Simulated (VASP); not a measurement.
# B2Ru (Pmmn) in VASP: notebook

The runs below take B2Ru through single point, with r2SCAN.

All numbers are computed with VASP 6.6.1; they aren't measurements. Logs are shortened: lines on timing, memory, paths and dates and some standing lists are left out, and cuts for length are marked.

### 1 The cell of the first run

The structure is orthorhombic, space group Pmmn (No. 59). The conventional cell has a = 2.941 Å, b = 4.727 Å, c = 4.101 Å, α = 90.00°, β = 90.00°, γ = 90.00°. B (site symmetry m) has 3 B at 1.86 to 1.92 Å and 4 Ru at 2.18 to 2.32 Å within 2.5 Å. Ru (site symmetry mm2) has 8 B at 2.18 to 2.32 Å and 6 Ru at 2.94 to 3.07 Å within 3.1 Å.

### 2 Single point, r2SCAN (9.50 Å³/atom)

The input, POSCAR:

```
B2Ru
1.0
    2.9408983223      0.0000000000      0.0000000000
    0.0000000000      4.7269493208      0.0000000000
    0.0000000000      0.0000000000      4.1009987469
B Ru
4 2
Direct
    0.0000000000      0.8033121400      0.3622169691
    0.0000000000      0.1966878600      0.3622169691
    0.5000000000      0.3033121400      0.6377830309
    0.5000000000      0.6966878600      0.6377830309
    0.0000000000      0.0000000000      0.8426226704
    0.5000000000      0.5000000000      0.1573773296
```

The input, INCAR.step1:

```
PREC = Accurate ; ENCUT = 520
ISMEAR = 0 ; SIGMA = 0.1
LREAL = F ; LASPH = T
NELM = 100 ; NBANDS = 29
GGA = PE ; ALGO = Normal
EDIFF = 1E-4 ; LWAVE = T
LCHARG = F
```

The input, INCAR.step2:

```
PREC = Accurate ; ENCUT = 520
EDIFF = 1E-6 ; ISMEAR = 0
SIGMA = 0.1 ; LREAL = F
LASPH = T ; NELM = 100
ALGO = Normal ; ISIF = 2
LWAVE = F ; LCHARG = T
METAGGA = R2SCAN ; LMIXTAU = T
LELF = T ; LVHAR = T
NBANDS = 29 ; ISTART = 1
```

The input, KPOINTS:

```
regular mesh
0
Gamma
  12 8 10
```

Potentials or basis: VASP PAW PBE potentials, release 64 (B, Ru_pv).

Started as:

```console
cat potpaw_PBE.64/B/POTCAR potpaw_PBE.64/Ru_pv/POTCAR > POTCAR
cp INCAR.step1 INCAR
mpirun -np 1 vasp_std > vasp.out
cp INCAR.step2 INCAR
mpirun -np 1 vasp_std > vasp.out
```

OUTCAR:

```text
PREC = Accurate
   ENCUT = 520
   EDIFF = 1E-6
   ISMEAR = 0
   LREAL = F
   LASPH = T
   NELM = 100
   ISIF = 2
   METAGGA = R2SCAN
   ISTART = 1

 ion  position               nearest neighbor table
   1  0.000  0.803  0.362-   2 1.86   4 1.92   4 1.92   5 2.18   6 2.22   6 2.22   5 2.32
   2  0.000  0.197  0.362-   1 1.86   3 1.92   3 1.92   5 2.18   6 2.22   6 2.22   5 2.32
   3  0.500  0.303  0.638-   4 1.86   2 1.92   2 1.92   6 2.18   5 2.22   5 2.22   6 2.32
   4  0.500  0.697  0.638-   3 1.86   1 1.92   1 1.92   6 2.18   5 2.22   5 2.22   6 2.32
   5  0.000  0.000  0.843-   1 2.18   2 2.18   3 2.22   4 2.22   3 2.22   4 2.22   1 2.32   2 2.32
                             6 3.07   6 3.07   6 3.07   6 3.07
   6  0.500  0.500  0.157-   3 2.18   4 2.18   1 2.22   2 2.22   1 2.22   2 2.22   3 2.32   4 2.32
                             5 3.07   5 3.07   5 3.07   5 3.07

  LATTYP: Found a simple orthorhombic cell.
 ALAT       =     2.9408983223
 B/A-ratio  =     1.3944714497
 C/A-ratio  =     1.6073147735

  Lattice vectors:

 A1 = (  -2.9408983223,   0.0000000000,   0.0000000000)
 A2 = (   0.0000000000,   0.0000000000,   4.1009987469)
 A3 = (   0.0000000000,   4.7269493208,   0.0000000000)

Analysis of symmetry for initial positions (statically):
=====================================================================
 Subroutine PRICEL returns:
 Original cell was already a primitive cell.

 Routine SETGRP: Setting up the symmetry group for a
 simple orthorhombic supercell.

 Subroutine GETGRP returns: Found  8 space group operations
 (whereof  4 operations were pure point group operations)
 out of a pool of  8 trial point group operations.

The static configuration has the point symmetry C_2v.
 The point group associated with its full space group is D_2h.

Analysis of symmetry for dynamics (positions and initial velocities):
=====================================================================
 Subroutine PRICEL returns:
 Original cell was already a primitive cell.

 Routine SETGRP: Setting up the symmetry group for a
 simple orthorhombic supercell.

 Subroutine GETGRP returns: Found  8 space group operations
 (whereof  4 operations were pure point group operations)
 out of a pool of  8 trial point group operations.

The dynamic configuration has the point symmetry C_2v.
 The point group associated with its full space group is D_2h.

 Subroutine INISYM returns: Found  8 space group operations
 (whereof  4 operations are pure point group operations),
 and found     1 'primitive' translations

----------------------------------------------------------------------------------------
[... 107 lines left out ...]
   ISIF   =      2    stress and relaxation
   ISYM   =      2    0-nonsym 1-usesym 2-fastsym
   POTIM  = 0.5000    time-step for ionic-motion
   TEBEG  =    0.0;   TEEND  =   0.0 temperature during run
   PSTRESS=    0.0 pullay stress
   NELECT =      40.0000    total number of electrons
   NUPDOWN=      -1.0000    fix difference up-down
   EMIN   =  10.00;   EMAX   =-10.00  energy-range for DOS
   EFERMI =   0.00;   METHOD = LEGACY
   ISMEAR =     0;   SIGMA  =   0.10  broadening in eV -4-tet -1-fermi 0-gaus
   EFERMI_NEDOS =   21; number of points for ismear=-14 and -15
   IALGO  =     38    algorithm
   IMIX   =      4    mixing-type and parameters
     AMIX     =   0.40;   BMIX     =  1.00
     AMIX_MAG =   1.60;   BMIX_MAG =  1.00
  volume/ion in A,a.u.               =       9.50        64.12
  Fermi-wavevector in a.u.,A,eV,Ry     =   1.454715  2.749013 28.792597  2.116196
  Thomas-Fermi vector in A             =   2.571834
   LORBIT       =      0    0 simple, 1 ext, 2 COOP (PROOUT), +10 PAW based schemes
   METAGGA = R2SCAN    functional components
   LHFCALC =     F    Hartree Fock is set to
   AEXX    =    0.0000 exact exchange contribution
   IVDW    =     0    specifies the selected vdW correction
   LEPSILON=     F    determine dielectric tensor
   LRPA    =     F    only Hartree local field effects (RPA)
 non-spin polarized calculation
 Gauss-broadening in eV      SIGMA  =   0.10
  energy-cutoff  :      520.00
  volume of cell :       57.01
 maximum number of plane-waves:      1560
 NGX is ok and might be reduce to    24
   NGX = 11   NGY = 17   NGZ = 15

 number of electron      39.9999993 magnetization

 Free energy of the ion-electron system (eV)
  ---------------------------------------------------
  ext. energy  EPLUGINS =         0.00000000
  ---------------------------------------------------
  free energy    TOTEN  =       -81.93978194 eV

  energy without entropy =      -81.93410780  energy(sigma->0) =      -81.93694487

 E-fermi :   9.6964     XC(G=0): -13.8281

 val. band max:        9.6770334740   @ k =   0.2500   0.0000   0.3000
 cond. band min:       9.7035418443   @ k =   0.1667   0.1250   0.4000
 fundamental gap:      0.0265083703
 Fermi energy:         9.6963951355

 k-point     1 :       0.0000    0.0000    0.0000
  band No.  band energies     occupation
      1     -35.3917      2.00000
      2     -35.3550      2.00000
      3     -35.1759      2.00000
      4     -34.9878      2.00000
      5     -34.9386      2.00000
      6     -34.8852      2.00000
[... 757 lines left out ...]
     28      17.8875      0.00000
     29      18.0164      0.00000

 [... further k-points ...]

------------------------ aborting loop because EDIFF is reached ----------------------------------------

  FORCE on cell =-STRESS in cart. coord.  units (eV):
  Direction    XX          YY          ZZ          XY          YZ          ZX
  --------------------------------------------------------------------------------------
  -------------------------------------------------------------------------------------
  Total       -5.2026856     -5.1745029     -5.2428429      0.0000000      0.0000000      0.0000000
  in kB     -146.2135329   -145.4215024   -147.3420920      0.0000000      0.0000000      0.0000000
  external PRESSURE =    -146.3257091 kB  Pullay stress =       0.0000000 kB

 VOLUME and BASIS-vectors are now :
 -----------------------------------------------------------------------------
  energy-cutoff  :      520.00
  volume of cell :       57.01
      direct lattice vectors                 reciprocal lattice vectors
     2.940898322  0.000000000  0.000000000     0.340032157  0.000000000  0.000000000
     0.000000000  4.726949321  0.000000000     0.000000000  0.211552934  0.000000000
     0.000000000  0.000000000  4.100998747     0.000000000  0.000000000  0.243843040

 POSITION                                       TOTAL-FORCE (eV/Angst)
 -----------------------------------------------------------------------------------
      0.00000      3.79722      1.48545         0.000000      0.000383      0.012903
      0.00000      0.92973      1.48545         0.000000     -0.000383      0.012903
      1.47045      1.43374      2.61555        -0.000000      0.000383     -0.012903
      1.47045      3.29321      2.61555        -0.000000     -0.000383     -0.012903
      0.00000      0.00000      3.45559         0.000000      0.000000      0.011647
      1.47045      2.36347      0.64540         0.000000      0.000000     -0.011647
 -----------------------------------------------------------------------------------
    total drift:                                0.000000     -0.000000      0.000000

  FREE ENERGIE OF THE ION-ELECTRON SYSTEM (eV)
  ---------------------------------------------------
  free  energy   TOTEN  =       -81.9397819409 eV

  energy  without entropy=      -81.9341077981  energy(sigma->0) =      -81.93694487
```

Run time: 10 min. Hardware: 1 thread of AMD EPYC 7R13 (Zen 3), shared host; peak memory 0.35 GiB.

Results:

| Quantity | Value |
| --- | --- |
| Free energy | -81.9398 eV |
| Pressure | -14.6 GPa |
| Largest force | 0.013 eV/Å |
| Band gap on the k mesh | zero (bands 20 and 21 overlap by 1.31 eV) |

Forces on the atoms (eV/Å):
```
B    0.000  0.000  0.013
B    0.000  0.000  0.013
B    0.000  0.000 -0.013
B    0.000  0.000 -0.013
Ru   0.000  0.000  0.012
Ru   0.000  0.000 -0.012
```

Caveat: the cell stands under tension; the PAW data sets were made with another functional, which shifts forces and pressure a little.

### 3 Single point, r2SCAN (biaxial strain in the a-b plane: +1.5 %)

The input, POSCAR:

```
B2Ru
1.0
    2.9134691546      0.0000000000      0.0000000000
    0.0000000000      4.7099130468      0.0000000000
    0.0000000000      0.0000000000      4.0015399055
B Ru
4 2
Direct
    0.0000000000      0.8039374087      0.3625471545
    0.0000000000      0.1960625913      0.3625471545
    0.5000000000      0.3039374087      0.6374528455
    0.5000000000      0.6960625913      0.6374528455
    0.0000000000      0.0000000000      0.8467087075
    0.5000000000      0.5000000000      0.1532912925
```

The input, INCAR.step1:

```
SYSTEM = B2Ru
PREC = Accurate
ENCUT = 520
ISMEAR = 0
SIGMA = 0.1
LREAL = .False.
LASPH = .True.
NELM = 100
NBANDS = 29
GGA = PE
ALGO = Normal
EDIFF = 1E-4
LWAVE = .True.
LCHARG = .False.
```

The input, INCAR.step2:

```
SYSTEM = B2Ru
PREC = Accurate
ENCUT = 520
EDIFF = 1E-6
ISMEAR = 0
SIGMA = 0.1
LREAL = .False.
LASPH = .True.
NELM = 100
ALGO = Normal
ISIF = 2
LWAVE = .False.
LCHARG = .False.
METAGGA = R2SCAN
LMIXTAU = .True.
NBANDS = 29
ISTART = 1
```

The input, KPOINTS:

```
regular mesh
0
Gamma
  12 8 10
  0 0 0
```

Potentials or basis: VASP PAW PBE potentials, release 64 (B, Ru_pv).

Started as:

```console
cat potpaw_PBE.64/B/POTCAR potpaw_PBE.64/Ru_pv/POTCAR > POTCAR
cp INCAR.step1 INCAR
mpirun -np 1 vasp_std > vasp.out
cp INCAR.step2 INCAR
mpirun -np 1 vasp_std > vasp.out
```

OUTCAR:

```text
SYSTEM = B2Ru
   PREC = Accurate
   ENCUT = 520
   EDIFF = 1E-6
   ISMEAR = 0
   LREAL = .False.
   LASPH = .True.
   NELM = 100
   ISIF = 2
   METAGGA = R2SCAN
   ISTART = 1

 ion  position               nearest neighbor table
   1  0.000  0.804  0.363-   2 1.85   4 1.89   4 1.89   5 2.15   6 2.21   6 2.21   5 2.26
   2  0.000  0.196  0.363-   1 1.85   3 1.89   3 1.89   5 2.15   6 2.21   6 2.21   5 2.26
   3  0.500  0.304  0.637-   4 1.85   2 1.89   2 1.89   6 2.15   5 2.21   5 2.21   6 2.26
   4  0.500  0.696  0.637-   3 1.85   1 1.89   1 1.89   6 2.15   5 2.21   5 2.21   6 2.26
   5  0.000  0.000  0.847-   1 2.15   2 2.15   3 2.21   4 2.21   3 2.21   4 2.21   1 2.26   2 2.26
                             6 3.03   6 3.03   6 3.03   6 3.03
   6  0.500  0.500  0.153-   3 2.15   4 2.15   1 2.21   2 2.21   1 2.21   2 2.21   3 2.26   4 2.26
                             5 3.03   5 3.03   5 3.03   5 3.03

  LATTYP: Found a simple orthorhombic cell.
 ALAT       =     2.9134691546
 B/A-ratio  =     1.3734622518
 C/A-ratio  =     1.6165995921

  Lattice vectors:

 A1 = (  -2.9134691546,   0.0000000000,   0.0000000000)
 A2 = (   0.0000000000,   0.0000000000,   4.0015399055)
 A3 = (   0.0000000000,   4.7099130468,   0.0000000000)

Analysis of symmetry for initial positions (statically):
=====================================================================
 Subroutine PRICEL returns:
 Original cell was already a primitive cell.

 Routine SETGRP: Setting up the symmetry group for a
 simple orthorhombic supercell.

 Subroutine GETGRP returns: Found  8 space group operations
 (whereof  4 operations were pure point group operations)
 out of a pool of  8 trial point group operations.

The static configuration has the point symmetry C_2v.
 The point group associated with its full space group is D_2h.

Analysis of symmetry for dynamics (positions and initial velocities):
=====================================================================
 Subroutine PRICEL returns:
 Original cell was already a primitive cell.

 Routine SETGRP: Setting up the symmetry group for a
 simple orthorhombic supercell.

 Subroutine GETGRP returns: Found  8 space group operations
 (whereof  4 operations were pure point group operations)
 out of a pool of  8 trial point group operations.

The dynamic configuration has the point symmetry C_2v.
 The point group associated with its full space group is D_2h.

 Subroutine INISYM returns: Found  8 space group operations
 (whereof  4 operations are pure point group operations),
 and found     1 'primitive' translations

----------------------------------------------------------------------------------------

                                     Primitive cell

  volume of cell :      54.9099

  direct lattice vectors                    reciprocal lattice vectors
     2.913469155  0.000000000  0.000000000     0.343233426  0.000000000  0.000000000
     0.000000000  4.709913047  0.000000000     0.000000000  0.212318145  0.000000000
     0.000000000  0.000000000  4.001539905     0.000000000  0.000000000  0.249903793

  length of vectors
     2.913469155  4.709913047  4.001539905     0.343233426  0.212318145  0.249903793

  position of ions in fractional coordinates (direct lattice)
     0.000000000  0.803937409  0.362547154
     0.000000000  0.196062591  0.362547154
     0.500000000  0.303937409  0.637452846
[... 45 lines left out ...]
  0.333333  0.000000  0.000000      2.000000
  0.416667  0.000000  0.000000      2.000000
[... 16 lines left out ...]
  0.083333  0.375000  0.000000      4.000000
  0.166667  0.375000  0.000000      4.000000
 [... further k-points ...]
   k-points           NKPTS =    210   k-points in BZ     NKDIM =    210   number of bands    NBANDS=     29
   number of dos      NEDOS =    301   number of ions     NIONS =      6
   total plane-waves  NPLWV =  25920
   dimension x,y,z NGX =    24 NGY =   36 NGZ =   30
   dimension x,y,z NGXF=    48 NGYF=   72 NGZF=   60
   ions per type =               4   2
   NGX,Y,Z   is equivalent  to a cutoff of  13.69, 12.71, 12.46 a.u.
   NGXF,Y,Z  is equivalent  to a cutoff of  27.39, 25.41, 24.93 a.u.
 SYSTEM =  B2Ru
   PREC   = accura    normal or accurate (medium, high low for compatibility)
   ISTART =      1    job   : 0-new  1-cont  2-samecut
   ICHARG =      0    charge: 1-file 2-atom 10-const
   ISPIN  =      1    spin polarized calculation?
   LNONCOLLINEAR =      F non collinear calculations
   LSORBIT =      F    spin-orbit coupling
   LASPH  =      T    aspherical Exc in radial PAW
   ENCUT  =  520.0 eV  38.22 Ry    6.18 a.u.   5.42  8.76  7.44*2*pi/ulx,y,z
   NELM   =    100;   NELMIN=  2; NELMDL=  0     # of ELM steps
   EDIFF  = 0.1E-05   stopping-criterion for ELM
   LREAL  =      F    real-space projection
   EDIFFG = 0.1E-04   stopping-criterion for IOM
   NSW    =      0    number of steps for IOM
   IBRION =     -1    ionic relax: 0-MD 1-quasi-New 2-CG
   NFREE  =      0    steps in history (QN), initial steepest desc. (CG)
   ISIF   =      2    stress and relaxation
   ISYM   =      2    0-nonsym 1-usesym 2-fastsym
   POTIM  = 0.5000    time-step for ionic-motion
   TEBEG  =    0.0;   TEEND  =   0.0 temperature during run
   PSTRESS=    0.0 pullay stress
   NELECT =      40.0000    total number of electrons
   NUPDOWN=      -1.0000    fix difference up-down
   EMIN   =  10.00;   EMAX   =-10.00  energy-range for DOS
   EFERMI =   0.00;   METHOD = LEGACY
   ISMEAR =     0;   SIGMA  =   0.10  broadening in eV -4-tet -1-fermi 0-gaus
   EFERMI_NEDOS =   21; number of points for ismear=-14 and -15
   IALGO  =     38    algorithm
   IMIX   =      4    mixing-type and parameters
     AMIX     =   0.40;   BMIX     =  1.00
     AMIX_MAG =   1.60;   BMIX_MAG =  1.00
  volume/ion in A,a.u.               =       9.15        61.76
  Fermi-wavevector in a.u.,A,eV,Ry     =   1.473029  2.783621 29.522123  2.169815
  Thomas-Fermi vector in A             =   2.587972
   LORBIT       =      0    0 simple, 1 ext, 2 COOP (PROOUT), +10 PAW based schemes
   METAGGA = R2SCAN    functional components
   LHFCALC =     F    Hartree Fock is set to
   AEXX    =    0.0000 exact exchange contribution
   IVDW    =     0    specifies the selected vdW correction
   LEPSILON=     F    determine dielectric tensor
   LRPA    =     F    only Hartree local field effects (RPA)
 non-spin polarized calculation
 Gauss-broadening in eV      SIGMA  =   0.10
  energy-cutoff  :      520.00
  volume of cell :       54.91
 maximum number of plane-waves:      1500
 NGX is ok and might be reduce to    24
   NGX = 11   NGY = 17   NGZ = 15

 number of electron      39.9999995 magnetization

 Free energy of the ion-electron system (eV)
  ---------------------------------------------------
  ext. energy  EPLUGINS =         0.00000000
  ---------------------------------------------------
  free energy    TOTEN  =       -82.04344853 eV

  energy without entropy =      -82.03807072  energy(sigma->0) =      -82.04075962

 E-fermi :  10.2425     XC(G=0): -14.0487

 val. band max:       10.2396761177   @ k =   0.3333   0.1250   0.4000
 cond. band min:      10.2471751167   @ k =   0.1667   0.1250   0.4000
 fundamental gap:      0.0074989990
 Fermi energy:        10.2424886463

 k-point     1 :       0.0000    0.0000    0.0000
  band No.  band energies     occupation
      1     -34.9537      2.00000
      2     -34.9171      2.00000
      3     -34.7395      2.00000
      4     -34.5155      2.00000
      5     -34.4620      2.00000
      6     -34.3992      2.00000
[... 757 lines left out ...]
     28      18.3917      0.00000
     29      18.4254      0.00000

 [... further k-points ...]

------------------------ aborting loop because EDIFF is reached ----------------------------------------

  FORCE on cell =-STRESS in cart. coord.  units (eV):
  Direction    XX          YY          ZZ          XY          YZ          ZX
  --------------------------------------------------------------------------------------
  -------------------------------------------------------------------------------------
  Total       -2.8013947     -2.8250722      1.0930217      0.0000000      0.0000000      0.0000000
  in kB      -81.7399585    -82.4308282     31.8925252      0.0000000      0.0000000      0.0000000
  external PRESSURE =     -44.0927538 kB  Pullay stress =       0.0000000 kB

 VOLUME and BASIS-vectors are now :
 -----------------------------------------------------------------------------
  energy-cutoff  :      520.00
  volume of cell :       54.91
      direct lattice vectors                 reciprocal lattice vectors
     2.913469155  0.000000000  0.000000000     0.343233426  0.000000000  0.000000000
     0.000000000  4.709913047  0.000000000     0.000000000  0.212318145  0.000000000
     0.000000000  0.000000000  4.001539905     0.000000000  0.000000000  0.249903793

 POSITION                                       TOTAL-FORCE (eV/Angst)
 -----------------------------------------------------------------------------------
      0.00000      3.78648      1.45075         0.000000     -0.109174     -0.012922
      0.00000      0.92344      1.45075         0.000000      0.109174     -0.012922
      1.45673      1.43152      2.55079         0.000000     -0.109174      0.012922
      1.45673      3.27839      2.55079         0.000000      0.109174      0.012922
      0.00000      0.00000      3.38814         0.000000      0.000000      0.027244
      1.45673      2.35496      0.61340         0.000000      0.000000     -0.027244
 -----------------------------------------------------------------------------------
    total drift:                                0.000000     -0.000000     -0.000000

  FREE ENERGIE OF THE ION-ELECTRON SYSTEM (eV)
  ---------------------------------------------------
  free  energy   TOTEN  =       -82.0434485279 eV

  energy  without entropy=      -82.0380707216  energy(sigma->0) =      -82.04075962
```

Run time: 7 min. Hardware: 1 thread of Intel Xeon Platinum 8488C (Sapphire Rapids), shared host; peak memory 0.37 GiB.

What came out:

| Property | Result |
| --- | --- |
| Free energy | -82.0434 eV |
| Pressure | -4.4 GPa |
| Largest force | 0.110 eV/Å |
| Band gap on the k mesh | zero (bands 20 and 21 overlap by 1.42 eV) |

Forces in eV/Å, atoms in the order of the input:
```
B    0.000 -0.109 -0.013
B    0.000  0.109 -0.013
B    0.000 -0.109  0.013
B    0.000  0.109  0.013
Ru   0.000  0.000  0.027
Ru   0.000  0.000 -0.027
```

Caveat: the cell differs from its parent crystal (biaxial strain in the a-b plane: +1.5 %); the stress differs along the axes, from -8 to 3 GPa; the PAW data sets were made with another functional, which shifts forces and pressure a little.

The gap in the log of VASP goes by the Fermi energy; the results here count the filled bands.